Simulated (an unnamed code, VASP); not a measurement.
# HgF2 in two plane-wave programs, part 2 of 3

Aim: how closely do two programs agree when they are given the same cell, functional and k mesh? The structure shown is the end of the VASP relaxation below.

VASP 6.6.1 and the unnamed code.

So far: Starting point; VASP: relaxation, PBEsol.

### Step 3. The unnamed code: single point, PBEsol

Level of this step: the unnamed code beside VASP: Kohn-Sham DFT, plane waves, PBEsol (unnamed code).

The unnamed code runs on its default PAW (the set named soft_2) files.

The same cell, functional, mesh and smearing now go to the unnamed code, which takes its cutoff from its data sets.

File input.yaml:

```yaml
crystal:
  lattice:
    - [3.91737157, 0.0, 0.0]
    - [-1.95868578, 3.39254329, 0.0]
    - [0.0, 0.0, 26.19482172]
  atoms:
    - { symbol: F, position: [0.0, 0.0, 0.28631613] }
    - { symbol: F, position: [0.33333333, 0.66666667, 0.34736866] }
    - { symbol: F, position: [0.66666667, 0.33333333, 0.4084212] }
    - { symbol: F, position: [0.0, 0.0, 0.46947373] }
    - { symbol: F, position: [0.33333333, 0.66666667, 0.53180458] }
    - { symbol: F, position: [0.66666667, 0.33333333, 0.59315264] }
    - { symbol: F, position: [0.0, 0.0, 0.65602844] }
    - { symbol: F, position: [0.33333333, 0.66666667, 0.71620773] }
    - { symbol: Hg, position: [0.66666667, 0.33333333, 0.3168424] }
    - { symbol: Hg, position: [0.33333333, 0.66666667, 0.43894747] }
    - { symbol: Hg, position: [0.0, 0.0, 0.56254155] }
    - { symbol: Hg, position: [0.66666667, 0.33333333, 0.68639369] }
hamiltonian:
  xc: pbesol
  pseudopotentials: { kind: paw }
kpoints:
  mp_grid: { grid: [6, 6, 1] }
scf:
  occupations: { method: gaussian, width: 0.05 }
  n_extra_bands: 7
efield:
  axis: 3
  dipole_correction: true
  ramp_width: 0.04
output:
  forces: true
  eigenvalues: true
```

Launch:

```console
$ dft run input.yaml --threads 4 --pin off --max-ram 9216MiB --backend cpu --events-out ev --progress --plain --runs-dir out
```

Numbers of over 12 decimals in the logs are rounded to 6 here.

Output:

```text
scf.n_extra_bands = 7 over 68 filled bands (N_el = 136.0): the run solves 75 bands
Engine: dft, aarch64-unknown-linux-gnu
Pseudopotentials: kind: paw
Pseudopotential: F, paw, valence charge 7, recommended cutoff 420 eV (normal), F.paw
Pseudopotential: Hg, paw, valence charge 20, recommended cutoff 420 eV (normal), Hg.paw
Functional definition: PBEsol
  exchange = pbesol_x
  correlation = pbesol_c
Crystal: 12 atoms, lattice volume = 348.125 Å³
Basis set: ecut = 420 eV, 6867 PW (Γ), exchange–correlation on 54×54×360 points (8 copies of the dense FFT grid, shifted against one another)
Bands: 75, of which v1, the nominal top of the filled ones, is band 68 counted from 1 (67 counted from 0)
Symmetry: 6 space group operations
Space group: P3m1 (ITA 156), of the structure as read, at distance tolerance 7.0e-5 Å
k-points: 7 of 36 (time reversal used)
Non-local potential: F, projectors of the file, l = 0: 2, l = 1: 2, l = 2: 1
Non-local potential: Hg, projectors of the file, l = 0: 3, l = 1: 2, l = 2: 2, l = 3: 1
PAW form: soft (Blöchl's): semilocal exchange-correlation on the pseudo side does not see the compensation charge
PAW frozen core: F, regenerated for the run's functional, and the local potential with it (the file was generated under x = pbe(κ = 0.804, μ = 0.219515), c = pbe(β = 0.066725))
PAW frozen core: Hg, regenerated for the run's functional, and the local potential with it (the file was generated under x = pbe(κ = 0.804, μ = 0.219515), c = pbe(β = 0.066725))
PAW one-centre angular grid: F, 110 points (default); XC on 64 Gauss nodes
PAW one-centre angular grid: Hg, 590 points (default); XC on 64 Gauss nodes
Initial density: superposition of atomic densities (neutral atoms: chi_scale 0, normalization atom), corrected by the library's trained network
Initial wavefunctions: pseudopotential atomic-orbital guess
Functional: x = pbesol(κ = 0.804, μ = 0.123457), c = pbesol(β = 0.046)
SCF iter   1: F=—  HF=-61069.668392 eV  |F-HF|=—  |Δ(HF+E_count)|=         —  Δρ=1.12e-2  dr2=2.88e-1  ethr=1.77e-3  p=0.005 e·Å  D=2.66e-3 V/Å  ΔV_dip=-0.07 eV  dr2_dipole=5.95e-7  V_vac-E_F(+/−)=7.23/7.30 eV  ⟨swp⟩=6.7  Hψ=2116  notcnv=0
efield: sawtooth ramp at fractional position 0.9813 (placed from the atoms, in the widest stretch of the axis that holds none; the zero of the levels goes with the place), width 0.0400; the density the first Hamiltonian is built on has a dipole p = 0.005 e·Å; the dipole correction subtracts the counter field D = 2.66e-3 V/Å, which shifts the + side's vacuum level by -0.07 eV against the − side's; the planar-averaged density in the ramp window peaks in size at 5.6e-6 e/Å³
preconditioner: auto → Resta (q_TF=auto, 2.333 Å⁻¹)  ε∞=4.3  [insulator: Δε(μ)=0.938 eV  Ē_g=11.239 eV  σ=0.050 eV  W_gap=1.00  n_scr=84 (ndim 8)  ℏωp=20.3 eV  f_vac=0.525  D(μ)=0.00/eV (n_scr^D=0)  ε∞_Penn≈4.3  vacuum switching on, ρ_ref=9.2e-3 e/Å³]
SCF iter   2: F=—  HF=-61069.596541 eV  |F-HF|=—  |Δ(HF+E_count)|=   7.19e-2  Δρ=2.70e-3  dr2=1.25e-2  ethr=2.12e-4  p=0.005 e·Å  D=2.82e-3 V/Å  ΔV_dip=-0.07 eV  dr2_dipole=6.45e-7  V_vac-E_F(+/−)=7.37/7.44 eV  ⟨swp⟩=2.0  Hψ=1029  notcnv=0  defer=21
SCF iter   3: F=—  HF=-61069.594335 eV  |F-HF|=—  |Δ(HF+E_count)|=   2.21e-3  Δρ=7.97e-4  dr2=1.95e-3  ethr=9.16e-6  p=0.005 e·Å  D=2.86e-3 V/Å  ΔV_dip=-0.07 eV  dr2_dipole=6.70e-7  V_vac-E_F(+/−)=7.36/7.44 eV  ⟨swp⟩=2.0  Hψ=890  notcnv=0  defer=21
SCF iter   4: F=—  HF=-61069.594701 eV  |F-HF|=—  |Δ(HF+E_count)|=   3.66e-4  Δρ=3.67e-4  dr2=3.14e-4  ethr=1.44e-6  p=0.005 e·Å  D=2.79e-3 V/Å  ΔV_dip=-0.07 eV  dr2_dipole=5.71e-9  V_vac-E_F(+/−)=7.38/7.45 eV  ⟨swp⟩=2.0  Hψ=813  notcnv=0  defer=21
SCF iter   5: F=—  HF=-61069.594715 eV  |F-HF|=—  |Δ(HF+E_count)|=   1.36e-5  Δρ=1.65e-4  dr2=7.33e-5  ethr=2.31e-7  p=0.005 e·Å  D=2.81e-3 V/Å  ΔV_dip=-0.07 eV  dr2_dipole=3.68e-8  V_vac-E_F(+/−)=7.38/7.46 eV  ⟨swp⟩=2.0  Hψ=844  notcnv=0  defer=21
SCF iter   6: F=—  HF=-61069.594846 eV  |F-HF|=—  |Δ(HF+E_count)|=   1.31e-4  Δρ=4.66e-5  dr2=7.54e-6  ethr=5.39e-8  p=0.005 e·Å  D=2.79e-3 V/Å  ΔV_dip=-0.07 eV  dr2_dipole=1.05e-9  V_vac-E_F(+/−)=7.38/7.45 eV  ⟨swp⟩=2.0  Hψ=854  notcnv=0  defer=21
SCF iter   7: F=—  HF=-61069.594855 eV  |F-HF|=—  |Δ(HF+E_count)|=   8.59e-6  Δρ=4.26e-5  dr2=4.57e-6  ethr=5.55e-9  p=0.005 e·Å  D=2.79e-3 V/Å  ΔV_dip=-0.07 eV  dr2_dipole=4.28e-9  V_vac-E_F(+/−)=7.38/7.45 eV  ⟨swp⟩=2.0  Hψ=868  notcnv=0  defer=21
SCF iter   8: F=—  HF=-61069.594855 eV  |F-HF|=—  |Δ(HF+E_count)|=   4.90e-8  Δρ=1.16e-5  dr2=3.55e-7  ethr=3.36e-9  p=0.005 e·Å  D=2.79e-3 V/Å  ΔV_dip=-0.07 eV  dr2_dipole=7.54e-10  V_vac-E_F(+/−)=7.38/7.45 eV  ⟨swp⟩=2.0  Hψ=866  notcnv=0  defer=21
SCF iter   9: F=-61069.594855 eV  HF=-61069.594855 eV  |F-HF|=2.24e-8  |Δ(HF+E_count)|=   2.94e-7  Δρ=4.90e-6  dr2=5.87e-8  ethr=7.35e-11  p=0.005 e·Å  D=2.79e-3 V/Å  ΔV_dip=-0.07 eV  dr2_dipole=1.36e-10  V_vac-E_F(+/−)=7.38/7.45 eV  ⟨swp⟩=12.1  Hψ=2636  notcnv=0
SCF 1 converged in 9 iterations: F = -61069.594855 eV  dr2 = 5.87e-8
  greatest PAW one-centre occupation: 1.000 electrons in one spin orbital (limit 2), on the Hg atom at site 11 (counted from 0), in its partial waves of l = 0
SCF converged after 9 iterations
Free energy (F): -61069.594855 eV
Harris-Foulkes:  -61069.594855 eV  (|F-HF|=2.24e-8)
Internal energy: -61069.594855 eV  (E = F + TS)
E sigma→0 (E₀):  -61069.594855 eV
Fermi energy:    -0.196513 eV
Dipole field:    D = 0.002781 V/Å  (p = 0.005350 e·Å, saw-weighted, corrected)
Work function:   Φ+ = 7.3791 eV   Φ− = 7.4520 eV
Levels:          The Fermi level and band energies are counted from a zero that moves with the ramp; work functions are not
--- Per-component energies (eV) ---
  E_band       = -2985.037629
  E_kinetic    = 4039.900554
  E_local      = -161713.795424  (includes V_loc(G=0)·N_el)
  E_nonlocal   = 915.155266
  E_hartree    = 78951.300608
  E_xc         = -1488.390261
  E_vxc        = -1836.414756  (∫ρ·V_xc dr)
  E_paw        = -40750.788606  (= ΣΔE_a)
  E_vpaw       = -2292.498411  (= ΣTr[D̂ρ^β])
  E_aug_tail   = 0.019456  (compensation charges beyond the density's cutoff)
  E_efield     = 0.000007  (sawtooth field / dipole correction)
  E_vefield    = 0.001159  (∫n·V_field dr)
  E_ewald      = 58975.349398
  E_core_change = 1.654146  (= ΣΔE_core)
  E_smearing   = -0.000000  (= −TS)
  E_closure    = 0.000000  (closes the sum)
  Σ components = -61069.594855   (vs F -61069.594855, Δ=0.00e0)
--- Forces (eV/Å), atoms counted from 1 ---
  atom   1  F      0.00000000     0.00000000     0.09284697
  atom   2  F     -0.00000000    -0.00000000    -0.08992575
  atom   3  F      0.00000000     0.00000000     0.07343044
  atom   4  F     -0.00000000    -0.00000000     0.04570044
  atom   5  F      0.00000000     0.00000000    -0.00866410
  atom   6  F     -0.00000000    -0.00000000    -0.01783172
  atom   7  F      0.00000000     0.00000000    -0.01061862
  atom   8  F     -0.00000000    -0.00000000    -0.04147767
  atom   9  Hg     0.00000000     0.00000000    -0.10694433
  atom  10  Hg    -0.00000000     0.00000000     0.10542779
  atom  11  Hg     0.00000000    -0.00000000    -0.01561471
  atom  12  Hg    -0.00000000    -0.00000000    -0.02636408
  max |Σ_I F_I| component: 3.53e-5 eV/Å
--- Band table (eV; the first three rows and the last of 7) ---
  k-point 0: bands = [... 64 lower, -0.7491, -0.7491, -0.7199, -0.7199, 0.3252, 0.9777, 2.0153, 3.1380, ... 3 higher]
  k-point 1: bands = [... 64 lower, -0.8972, -0.8539, -0.8065, -0.7776, 1.2059, 1.6409, 2.4526, 3.4096, ... 3 higher]
  k-point 2: bands = [... 64 lower, -0.9366, -0.9011, -0.8461, -0.8213, 2.7363, 2.9283, 3.3993, 3.9980, ... 3 higher]
  k-point 6: bands = [... 64 lower, -1.2827, -1.1973, -0.9607, -0.9186, 3.8887, 3.9063, 4.2057, 4.2780, ... 3 higher]
```

The job ended after 6.5 s (4 threads of Arm Neoverse V1, shared host; peak memory 0.84 GiB).

### Step 4. Comparison

Known differences besides the potentials themselves: the data sets hold 136 valence electrons in the unnamed code (default PAW (the set named soft_2) files) and 104 in VASP; the cutoff is 420 eV in the unnamed code and 400 eV in VASP (PREC = Normal); the unnamed code makes its cores anew for this functional, VASP keeps those of its PBE data sets; VASP leaves aspherical gradient terms in its spheres out (LASPH is not set), the unnamed code keeps them. Total energies have different zeros and are not compared.

Both answers:

```tsv
quantity	unnamed code	VASP	difference
gap on the k mesh (eV)	1.045	1.019	+0.026
```

Forces on 7 of the 12 atoms, those with the largest forces and the largest differences (eV/Å; atoms numbered as in POSCAR):

```tsv
atom	unnamed code x, y, z	VASP x, y, z
F1	0.000, 0.000, 0.093	0.000, 0.000, 0.041
F2	0.000, 0.000, -0.090	0.000, 0.000, -0.143
F3	0.000, 0.000, 0.073	0.000, 0.000, 0.079
F4	0.000, 0.000, 0.046	0.000, 0.000, 0.061
F8	0.000, 0.000, -0.041	0.000, 0.000, 0.017
Hg9	0.000, 0.000, -0.107	0.000, 0.000, -0.142
Hg10	0.000, 0.000, 0.105	0.000, 0.000, 0.113
```

The forces differ by 20 meV/Å r.m.s., which is 45.2 % of the r.m.s. force of 0.04 eV/Å (both taken over all components, held atoms included). A gap on the mesh is an upper bound, since the band edges may lie between its points; neither run holds spin-orbit coupling, which can move the band edges of a compound of Hg.

### Step 5. Other set-ups

Further runs change the set-up of one program: the unnamed code's method, potentials or start, or VASP's data sets, cutoff or form of LDA. The table gives the unnamed code less VASP for each quantity, since a change that brings one quantity closer may part another.

```tsv
run	r.m.s. force difference (meV/Å)	gap on the k mesh (eV)
as above	20	0.026
cores kept as stored	19	0.027
The unnamed code's larger PAW set (cutoff 1300 eV)	20	0.019
norm-conserving potentials (cutoff 1143 eV)	23	0.024
```

Wall times of the further runs, in the table's order: the unnamed code 6.4 s, the unnamed code 36 s and the unnamed code 34 s, on 4 threads of Arm Neoverse V1, shared host.

### Step 6. VASP: band structure, PBEsol

Levels along a path test the potential and the projectors away from the mesh points.

File INCAR:

```
SYSTEM = HgF2
PREC = Normal
ENCUT = 400
EDIFF = 1E-06
NELM = 120
ISMEAR = 0
SIGMA = 0.05
LREAL = .FALSE.
ALGO = Fast
GGA = PS
NBANDS = 80
LORBIT = 11
LWAVE = .TRUE.
LCHARG = .TRUE.
IDIPOL = 3
LDIPOL = .TRUE.
DIPOL = 0.5 0.5 0.501
LVHAR = .TRUE.
LVACPOTAV = .TRUE.
LELF = .TRUE.
NEDOS = 1500
```

File POSCAR:

```
HgF2
1.0
    3.9173715678      0.0000000000      0.0000000000
   -1.9586857839      3.3925432938      0.0000000000
    0.0000000000      0.0000000000     26.1948217196
F Hg
8 4
Direct
    0.0000000000      0.0000000000      0.2863161300
    0.3333333300      0.6666666700      0.3473686600
    0.6666666700      0.3333333300      0.4084212000
    0.0000000000      0.0000000000      0.4694737300
    0.3333333300      0.6666666700      0.5318045770
    0.6666666700      0.3333333300      0.5931526423
    0.0000000000      0.0000000000      0.6560284379
    0.3333333300      0.6666666700      0.7162077306
    0.6666666700      0.3333333300      0.3168424000
    0.3333333300      0.6666666700      0.4389474700
    0.0000000000      0.0000000000      0.5625415500
    0.6666666700      0.3333333300      0.6863936895
```

File KPOINTS:

```
Automatic mesh
0
Gamma
6 6 1
0 0 0
```

File KPOINTS_OPT:

```
Line mode
14
Line-mode
Reciprocal
  0.00000000   0.00000000   0.00000000 GAMMA
  0.50000000   0.00000000   0.00000000 M

  0.50000000   0.00000000   0.00000000 M
  0.33333333   0.33333333   0.00000000 K

  0.33333333   0.33333333   0.00000000 K
  0.00000000   0.00000000   0.00000000 GAMMA
```

The projector-augmented-wave data sets are F and Hg (PBE family, release 64).

Launch:

```console
$ mpirun -np 2 vasp_std
```

Output:

```text
[banner, memory and clock lines left out]
running    2 mpi-ranks, on    1 nodes
[...]
[... a notice as in an earlier step ...]

 LDA part: xc-table for (Slater+PW92), standard interpolation
 POSCAR, INCAR and KPOINTS ok, starting setup
[...]
entering main loop
       N       E                     dE             d eps       ncg     rms          rms(c)
DAV:   1     0.810848593260E+03    0.81085E+03   -0.44810E+04  1144   0.950E+02
DAV:   2     0.190545246188E+02   -0.79179E+03   -0.75767E+03  1312   0.297E+02
DAV:   3    -0.398359014946E+02   -0.58890E+02   -0.58329E+02  1264   0.837E+01
DAV:   4    -0.404088651009E+02   -0.57296E+00   -0.57270E+00  1224   0.889E+00
[...]
RMM:  16    -0.342946543694E+02   -0.50845E-05   -0.15200E-06  1082   0.376E-03    0.422E-03
RMM:  17    -0.342946559270E+02   -0.15576E-05   -0.41176E-07  1049   0.197E-03    0.412E-03
RMM:  18    -0.342946559320E+02   -0.49804E-08   -0.36206E-07  1056   0.174E-03
|                                                                             |
[...]
|                                                                             |

   1 F= -.34294656E+02 E0= -.34294656E+02  d E =-.177524E-10
 Start KPOINTS_OPT (optional k-point list driver)
k-point batch [1-7\42]
       N       E                     dE             ncg
DAV:   1    -0.122419244141E+04   -0.35490E+04     1120
DAV:   2    -0.679808354476E+04   -0.55739E+04     1368
DAV:   3    -0.721131071141E+04   -0.41323E+03     1248
DAV:   4    -0.721516774465E+04   -0.38570E+01     1240
DAV:   5    -0.721519479289E+04   -0.27048E-01     1248
DAV:   6    -0.721519504407E+04   -0.25118E-03     1248
DAV:   7    -0.721519504686E+04   -0.27835E-05     1088
DAV:   8    -0.721519504691E+04   -0.49021E-07      760
[...]
k-point batch [36-42\42]
       N       E                     dE             ncg
DAV:   1    -0.122773665969E+04   -0.41480E+04     1136
DAV:   2    -0.679720495382E+04   -0.55695E+04     1352
DAV:   3    -0.721542624720E+04   -0.41822E+03     1248
DAV:   4    -0.721942689570E+04   -0.40006E+01     1248
DAV:   5    -0.721945429312E+04   -0.27397E-01     1224
DAV:   6    -0.721945454369E+04   -0.25056E-03     1264
DAV:   7    -0.721945454642E+04   -0.27388E-05     1056
DAV:   8    -0.721945454647E+04   -0.49063E-07      776
 writing wavefunctions
```

OUTCAR, selected parts (step 6):

```text
  Total      -12.7546914    -12.7546914     -9.2148038      0.0000000      0.0000000     -0.0000000
  in kB      -58.7009226    -58.7009226    -42.4092959      0.0000000      0.0000000     -0.0000000
  external PRESSURE =     -53.2703803 kB  Pullay stress =       0.0000000 kB

 POSITION                                       TOTAL-FORCE (eV/Angst)
 -----------------------------------------------------------------------------------
      0.00000      0.00000      7.50000        -0.000000      0.000000      0.042825
     -0.00000      2.26170      9.09926         0.000000      0.000000     -0.141222
      1.95869      1.13085     10.69852        -0.000000     -0.000000      0.081030
      0.00000      0.00000     12.29778        -0.000000     -0.000000      0.063154
     -0.00000      2.26170     13.93053        -0.000000      0.000000     -0.025449
      1.95869      1.13085     15.53753         0.000000      0.000000      0.008614
      0.00000      0.00000     17.18455        -0.000000     -0.000000     -0.020031
     -0.00000      2.26170     18.76093         0.000000     -0.000000      0.016042
      1.95869      1.13085      8.29963        -0.000000     -0.000000     -0.140534
     -0.00000      2.26170     11.49815        -0.000000     -0.000000      0.115783
      0.00000      0.00000     14.73568        -0.000000     -0.000000     -0.009108
      1.95869      1.13085     17.97996         0.000000     -0.000000      0.008895
 -----------------------------------------------------------------------------------
    total drift:                                0.000056     -0.000039     -0.066145

  FREE ENERGIE OF THE ION-ELECTRON SYSTEM (eV)
  ---------------------------------------------------
  free  energy   TOTEN  =       -34.2946559320 eV

  energy  without entropy=      -34.2946559320  energy(sigma->0) =      -34.29465593

[... 1 part as in an earlier step ...]

[... 2 further parts left out ...]
[key lines of the parts left out:]
E-fermi :  -4.3783
```

(Continued in part 3 of 3.)

[Lines on the potential files, build, host, timing and source positions are cut from VASP's logs without a mark.]

[Logs are printed without paths, hosts, clocks, repeated set-up lines and the standing remarks that a program may print on its own settings, such as how far it seeks lower states.]

[Hosts, paths, dates, database ids (printed as entryN), source tags and the programs' standing remarks are cut or masked in the printed files.]
